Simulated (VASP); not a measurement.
# Si4PtW2 in VASP: further runs

The runs below take Si4PtW2 through single point, with PBEsol.

All numbers are computed with VASP 6.6.1; they aren't measurements. Logs are shortened: lines on timing, memory, paths and dates and some standing lists are left out, and cuts for length are marked.

**1. The cell of the first run**

The cell holds a slab with vacuum, 7 atoms: a = 3.202 Å, b = 3.202 Å, c = 25.495 Å, α = 90.00°, β = 90.00°, γ = 90.00°.

**2. Single point, PBEsol**

The input, INCAR:

```
SYSTEM = Si4PtW2
PREC = Accurate ; ENCUT = 520
EDIFF = 1E-6 ; ISMEAR = 0
SIGMA = 0.1 ; LREAL = .False.
LASPH = .True. ; NELM = 100
ALGO = Normal ; ISIF = 2
LWAVE = .False. ; LCHARG = .False.
LDIPOL = .True. ; IDIPOL = 3
DIPOL = 0.5 0.5 0.490 ; GGA = PS
NBANDS = 36
```

The input, KPOINTS:

```
Automatic mesh
0
Gamma
  9 9 1
  0 0 0
```

The input, POSCAR:

```
Si4PtW2
1.0
    3.2024995621      0.0000000000      0.0000000000
    0.0000000000      3.2024995621      0.0000000000
    0.0000000000      0.0000000000     25.4948902205
Si W Pt
4 2 1
Direct
    0.0000000000      0.0000000000      0.3334001412
    0.0000000000      0.0000000000      0.4348723945
    0.5000000000      0.5000000000      0.4847495029
    0.5000000000      0.5000000000      0.5876013819
    0.5000000000      0.5000000000      0.3841362679
    0.0000000000      0.0000000000      0.5348364246
    0.5000000000      0.5000000000      0.6731914660
```

Potentials or basis: VASP PAW PBE potentials, release 64 (Si, W_sv, Pt).

Launch:

```bash
cat potpaw_PBE.64/Si/POTCAR potpaw_PBE.64/W_sv/POTCAR potpaw_PBE.64/Pt/POTCAR > POTCAR
mpirun -np 1 vasp_std > vasp.out
```

OUTCAR:

```text
SYSTEM = Si4PtW2
   PREC = Accurate
   ENCUT = 520
   EDIFF = 1E-6
   ISMEAR = 0
   LREAL = .False.
   LASPH = .True.
   NELM = 100
   ISIF = 2
   GGA = PS

 ion  position               nearest neighbor table
   1  0.000  0.000  0.333-   2 2.59   5 2.61   5 2.61   5 2.61   5 2.61
   2  0.000  0.000  0.435-   6 2.55   1 2.59   3 2.60   3 2.60   3 2.60   3 2.60   5 2.61   5 2.61
                             5 2.61   5 2.61
   3  0.500  0.500  0.485-   5 2.57   2 2.60   2 2.60   2 2.60   2 2.60   6 2.60   6 2.60   6 2.60
                             6 2.60   4 2.62
   4  0.500  0.500  0.588-   7 2.18   3 2.62   6 2.63   6 2.63   6 2.63   6 2.63
   5  0.500  0.500  0.384-   3 2.57   2 2.61   2 2.61   2 2.61   2 2.61   1 2.61   1 2.61   1 2.61
                             1 2.61
   6  0.000  0.000  0.535-   2 2.55   3 2.60   3 2.60   3 2.60   3 2.60   4 2.63   4 2.63   4 2.63
                             4 2.63
   7  0.500  0.500  0.673-   4 2.18

  LATTYP: Found a simple tetragonal cell.
 ALAT       =     3.2024995621
 C/A-ratio  =     7.9609348030

  Lattice vectors:

 A1 = (   3.2024995621,   0.0000000000,   0.0000000000)
 A2 = (   0.0000000000,   3.2024995621,   0.0000000000)
 A3 = (   0.0000000000,   0.0000000000,  25.4948902205)

Analysis of symmetry for initial positions (statically):
=====================================================================
 Subroutine PRICEL returns:
 Original cell was already a primitive cell.

 Routine SETGRP: Setting up the symmetry group for a
 simple tetragonal supercell.

 Subroutine GETGRP returns: Found  8 space group operations
 (whereof  8 operations were pure point group operations)
 out of a pool of 16 trial point group operations.

The static configuration has the point symmetry C_4v.

Analysis of symmetry for dynamics (positions and initial velocities):
=====================================================================
 Subroutine PRICEL returns:
 Original cell was already a primitive cell.

 Routine SETGRP: Setting up the symmetry group for a
 simple tetragonal supercell.

 Subroutine GETGRP returns: Found  8 space group operations
 (whereof  8 operations were pure point group operations)
 out of a pool of 16 trial point group operations.

The dynamic configuration has the point symmetry C_4v.

 Subroutine INISYM returns: Found  8 space group operations
 (whereof  8 operations are pure point group operations),
 and found     1 'primitive' translations

----------------------------------------------------------------------------------------

                                     Primitive cell

  volume of cell :     261.4757

  direct lattice vectors                    reciprocal lattice vectors
     3.202499562  0.000000000  0.000000000     0.312256093  0.000000000  0.000000000
     0.000000000  3.202499562  0.000000000     0.000000000  0.312256093  0.000000000
     0.000000000  0.000000000 25.494890221     0.000000000  0.000000000  0.039223546

  length of vectors
     3.202499562  3.202499562 25.494890221     0.312256093  0.312256093  0.039223546

  position of ions in fractional coordinates (direct lattice)
     0.000000000  0.000000000  0.333400141
     0.000000000  0.000000000  0.434872394
     0.500000000  0.500000000  0.484749503
     0.500000000  0.500000000  0.587601382
     0.500000000  0.500000000  0.384136268
     0.000000000  0.000000000  0.534836425
     0.500000000  0.500000000  0.673191466

  ion indices of the primitive-cell ions
   primitive index   ion index
                 1           1
                 2           2
                 3           3
                 4           4
                 5           5
                 6           6
                 7           7

----------------------------------------------------------------------------------------

 KPOINTS: Automatic mesh

Automatic generation of k-mesh.
 Grid dimensions read from file:
 generate k-points for:    9    9    1

 Generating k-lattice:

  Cartesian coordinates                     Fractional coordinates (reciprocal lattice)
     0.034695121  0.000000000  0.000000000     0.111111111  0.000000000  0.000000000
     0.000000000  0.034695121  0.000000000     0.000000000  0.111111111  0.000000000
     0.000000000  0.000000000  0.039223546     0.000000000  0.000000000  1.000000000

  Length of vectors
     0.034695121  0.034695121  0.039223546

  Shift w.r.t. Gamma in fractional coordinates (k-lattice)
     0.000000000  0.000000000  0.000000000

 Subroutine IBZKPT returns following result:
 ===========================================

 Found     15 irreducible k-points:

 Following reciprocal coordinates:
            Coordinates               Weight
  0.000000  0.000000  0.000000      1.000000
  0.111111  0.000000  0.000000      4.000000
  0.222222  0.000000  0.000000      4.000000
  0.333333  0.000000  0.000000      4.000000
  0.444444  0.000000  0.000000      4.000000
  0.111111  0.111111  0.000000      4.000000
  0.222222  0.111111  0.000000      8.000000
  0.333333  0.111111  0.000000      8.000000
  0.444444  0.111111  0.000000      8.000000
  0.222222  0.222222  0.000000      4.000000
  0.333333  0.222222  0.000000      8.000000
  0.444444  0.222222  0.000000      8.000000
  0.333333  0.333333  0.000000      4.000000
  0.444444  0.333333  0.000000      8.000000
  0.444444  0.444444  0.000000      4.000000
   k-points           NKPTS =     15   k-points in BZ     NKDIM =     15   number of bands    NBANDS=     36
   number of dos      NEDOS =    301   number of ions     NIONS =      7
   total plane-waves  NPLWV = 110592
   dimension x,y,z NGX =    24 NGY =   24 NGZ =  192
   dimension x,y,z NGXF=    48 NGYF=   48 NGZF=  384
   ions per type =               4   2   1
   NGX,Y,Z   is equivalent  to a cutoff of  12.46, 12.46, 12.52 a.u.
   NGXF,Y,Z  is equivalent  to a cutoff of  24.92, 24.92, 25.04 a.u.
 SYSTEM =  Si4PtW2
   PREC   = accura    normal or accurate (medium, high low for compatibility)
   ISTART =      0    job   : 0-new  1-cont  2-samecut
   ICHARG =      2    charge: 1-file 2-atom 10-const
   ISPIN  =      1    spin polarized calculation?
   LNONCOLLINEAR =      F non collinear calculations
   LSORBIT =      F    spin-orbit coupling
   LASPH  =      T    aspherical Exc in radial PAW
   ENCUT  =  520.0 eV  38.22 Ry    6.18 a.u.   5.95  5.95 47.40*2*pi/ulx,y,z
   NELM   =    100;   NELMIN=  2; NELMDL= -5     # of ELM steps
   EDIFF  = 0.1E-05   stopping-criterion for ELM
   LREAL  =      F    real-space projection
   EDIFFG = 0.1E-04   stopping-criterion for IOM
   NSW    =      0    number of steps for IOM
   IBRION =     -1    ionic relax: 0-MD 1-quasi-New 2-CG
   NFREE  =      0    steps in history (QN), initial steepest desc. (CG)
   ISIF   =      2    stress and relaxation
   ISYM   =      2    0-nonsym 1-usesym 2-fastsym
   POTIM  = 0.5000    time-step for ionic-motion
   TEBEG  =    0.0;   TEEND  =   0.0 temperature during run
   PSTRESS=    0.0 pullay stress
   NELECT =      54.0000    total number of electrons
   NUPDOWN=      -1.0000    fix difference up-down
   EMIN   =  10.00;   EMAX   =-10.00  energy-range for DOS
   EFERMI =   0.00;   METHOD = LEGACY
   ISMEAR =     0;   SIGMA  =   0.10  broadening in eV -4-tet -1-fermi 0-gaus
   EFERMI_NEDOS =   21; number of points for ismear=-14 and -15
   IALGO  =     38    algorithm
   IMIX   =      4    mixing-type and parameters
     AMIX     =   0.40;   BMIX     =  1.00
     AMIX_MAG =   1.60;   BMIX_MAG =  1.00
  volume/ion in A,a.u.               =      37.35       252.07
  Fermi-wavevector in a.u.,A,eV,Ry     =   0.967674  1.828638 12.740395  0.936393
  Thomas-Fermi vector in A             =   2.097579
   LORBIT       =      0    0 simple, 1 ext, 2 COOP (PROOUT), +10 PAW based schemes
   GGA     = PS    functional components
   LHFCALC =     F    Hartree Fock is set to
   AEXX    =    0.0000 exact exchange contribution
   IVDW    =     0    specifies the selected vdW correction
   LEPSILON=     F    determine dielectric tensor
   LRPA    =     F    only Hartree local field effects (RPA)
 non-spin polarized calculation
 Gauss-broadening in eV      SIGMA  =   0.10
  energy-cutoff  :      520.00
  volume of cell :      261.48
 maximum number of plane-waves:      7115
 NGX is ok and might be reduce to    24
   NGX = 11   NGY = 11   NGZ = 95

 dipolmoment           0.000000      0.000000      1.244231 electrons x Angstroem

 number of electron      53.9999999 magnetization

 dipolmoment           0.000000      0.000000     -0.002045 electrons x Angstroem

 Free energy of the ion-electron system (eV)
  ---------------------------------------------------
  ext. energy  EPLUGINS =         0.00000000
  ---------------------------------------------------
  free energy    TOTEN  =       -56.04050150 eV

  energy without entropy =      -56.01052769  energy(sigma->0) =      -56.02551460

 E-fermi :   1.3330     XC(G=0):  -5.6557

 val. band max:        1.3328616436   @ k =   0.4444   0.0000   0.0000
 cond. band min:       1.3361860172   @ k =   0.3333   0.0000   0.0000
 fundamental gap:      0.0033243736
 Fermi energy:         1.3329653304

 k-point     1 :       0.0000    0.0000    0.0000
  band No.  band energies     occupation
      1     -72.3795      2.00000
      2     -72.3525      2.00000
      3     -36.6577      2.00000
      4     -36.6207      2.00000
      5     -36.5893      2.00000
      6     -36.5893      2.00000
[... 28 lines left out ...]
     35       5.3485      0.00000
     36       5.4202      0.00000

 k-point     2 :       0.1111    0.0000    0.0000
  band No.  band energies     occupation
      1     -72.3785      2.00000
      2     -72.3516      2.00000
      3     -36.6546      2.00000
      4     -36.6181      2.00000
      5     -36.6155      2.00000
      6     -36.6004      2.00000
[... 28 lines left out ...]
     35       5.5148      0.00000
     36       5.7354      0.00000
[... 466 lines left out ...]
     35       5.1655      0.00000
     36       5.4792      0.00000

 k-point    15 :       0.4444    0.4444    0.0000
  band No.  band energies     occupation
      1     -72.3643      2.00000
      2     -72.3373      2.00000
      3     -36.7758      2.00000
      4     -36.7751      2.00000
      5     -36.7613      2.00000
      6     -36.7606      2.00000
[... 28 lines left out ...]
     35       5.2758      0.00000
     36       5.4926      0.00000

------------------------ aborting loop because EDIFF is reached ----------------------------------------

 vacuum level on the upper side and lower side of the slab       (xc-potential included)        -0.189        -0.130

  FORCE on cell =-STRESS in cart. coord.  units (eV):
  Direction    XX          YY          ZZ          XY          YZ          ZX
  --------------------------------------------------------------------------------------
  -------------------------------------------------------------------------------------
  Total       -6.2901529     -6.2901529     -0.5056866      0.0000000      0.0000000      0.0000000
  in kB      -38.5425530    -38.5425530     -3.0985658      0.0000000      0.0000000      0.0000000
  external PRESSURE =     -26.7278906 kB  Pullay stress =       0.0000000 kB

 VOLUME and BASIS-vectors are now :
 -----------------------------------------------------------------------------
  energy-cutoff  :      520.00
  volume of cell :      261.48
      direct lattice vectors                 reciprocal lattice vectors
     3.202499562  0.000000000  0.000000000     0.312256093  0.000000000  0.000000000
     0.000000000  3.202499562  0.000000000     0.000000000  0.312256093  0.000000000
     0.000000000  0.000000000 25.494890221     0.000000000  0.000000000  0.039223546

 POSITION                                       TOTAL-FORCE (eV/Angst)
 -----------------------------------------------------------------------------------
      0.00000      0.00000      8.50000        -0.000000      0.000000      0.262238
      0.00000      0.00000     11.08702         0.000000      0.000000     -0.307856
      1.60125      1.60125     12.35864         0.000000     -0.000000     -0.011498
      1.60125      1.60125     14.98083         0.000000      0.000000     -0.069607
      1.60125      1.60125      9.79351         0.000000     -0.000000      0.030151
      0.00000      0.00000     13.63560         0.000000      0.000000      0.014506
      1.60125      1.60125     17.16294         0.000000      0.000000      0.082067
 -----------------------------------------------------------------------------------
    total drift:                                0.000000      0.000000      0.000223

  FREE ENERGIE OF THE ION-ELECTRON SYSTEM (eV)
  ---------------------------------------------------
  free  energy   TOTEN  =       -56.0405015045 eV

  energy  without entropy=      -56.0105276889  energy(sigma->0) =      -56.02551460

 vacuum level on the upper side and lower side of the slab         5.714         5.786
```

Wall time 3.1 min (1 thread of AMD EPYC 9R45 (Zen 5), shared host); peak memory 0.39 GiB.

Results:

| Property | Result |
| --- | --- |
| Free energy | -56.0405 eV |
| Largest force | 0.308 eV/Å |
| Band gap on the k mesh | zero (bands 27 and 28 overlap by 0.98 eV) |

Forces in eV/Å, atoms in the order of the input:
```
Si   0.000  0.000  0.262
Si   0.000  0.000 -0.308
Si   0.000  0.000 -0.011
Si   0.000  0.000 -0.070
W    0.000  0.000  0.030
W    0.000  0.000  0.015
Pt   0.000  0.000  0.082
```

Caveat: the PAW data sets were made with another functional, which shifts forces and pressure a little; spin-orbit coupling is left out, which moves the levels of the heavy elements.

**3. Single point, PBEsol**

The input, INCAR:

```
ALGO = Normal ; DIPOL = 0.5 0.5 0.488
EDIFF = 1E-7 ; ENCUT = 520
GGA = PS ; IDIPOL = 3
ISIF = 2 ; ISMEAR = 0
LASPH = True ; LCHARG = False
LDIPOL = True ; LREAL = False
LWAVE = False ; NBANDS = 36
NELM = 100 ; PREC = Accurate
SIGMA = 0.1
```

The input, KPOINTS:

```
k-points
0
Gamma
  9 9 1
```

The input, POSCAR:

```
Si4PtW2
1.0
    3.2024995621      0.0000000000      0.0000000000
    0.0000000000      3.2024995621      0.0000000000
    0.0000000000      0.0000000000     25.4948902205
Si W Pt
4 2 1
Direct
    0.0000000000      0.0000000000      0.3334001412
    0.0000000000      0.0000000000      0.4348723945
    0.5000000000      0.5000000000      0.4868660049
    0.5000000000      0.5000000000      0.5982368722
    0.5000000000      0.5000000000      0.3841362679
    0.0000000000      0.0000000000      0.5347245819
    0.0000000000      0.0000000000      0.6423008354
```

Potentials or basis: VASP PAW PBE potentials, release 64 (Si, W_sv, Pt).

Launch:

```bash
cat potpaw_PBE.64/Si/POTCAR potpaw_PBE.64/W_sv/POTCAR potpaw_PBE.64/Pt/POTCAR > POTCAR
mpirun -np 1 vasp_std > vasp.out
```

Wall time 3.8 min (1 thread of AMD EPYC 9R45 (Zen 5), shared host); peak memory 0.39 GiB.

It converged, with:

```
Free energy            : -57.4001 eV
Largest force          : 0.358 eV/Å
Band gap on the k mesh : zero (bands 27 and 28 overlap by 0.99 eV)
```

Forces on the atoms (eV/Å):
```
Si   0.000  0.000  0.358
Si   0.000  0.000 -0.141
Si   0.000  0.000 -0.009
Si   0.000  0.000  0.027
W    0.000  0.000 -0.266
W    0.000  0.000 -0.012
Pt   0.000  0.000  0.043
```

Levels at points of the mesh, in eV from the Fermi level:
| k point | band 23 | band 24 | band 25 | band 26 | band 27 | band 28 | band 29 | band 30 | band 31 | band 32 |
| --- | --- | --- | --- | --- | --- | --- | --- | --- | --- | --- |
| (0.00, 0.00, 0.00) | -1.85 | -0.85 | -0.20 | -0.20 | 0.97 | 1.03 | 1.36 | 1.64 | 1.64 | 3.05 |

Caveat: the PAW data sets were made with another functional, which shifts forces and pressure a little; spin-orbit coupling is left out, which moves the levels of the heavy elements.

The gap in the log of VASP goes by the Fermi energy; the results here count the filled bands.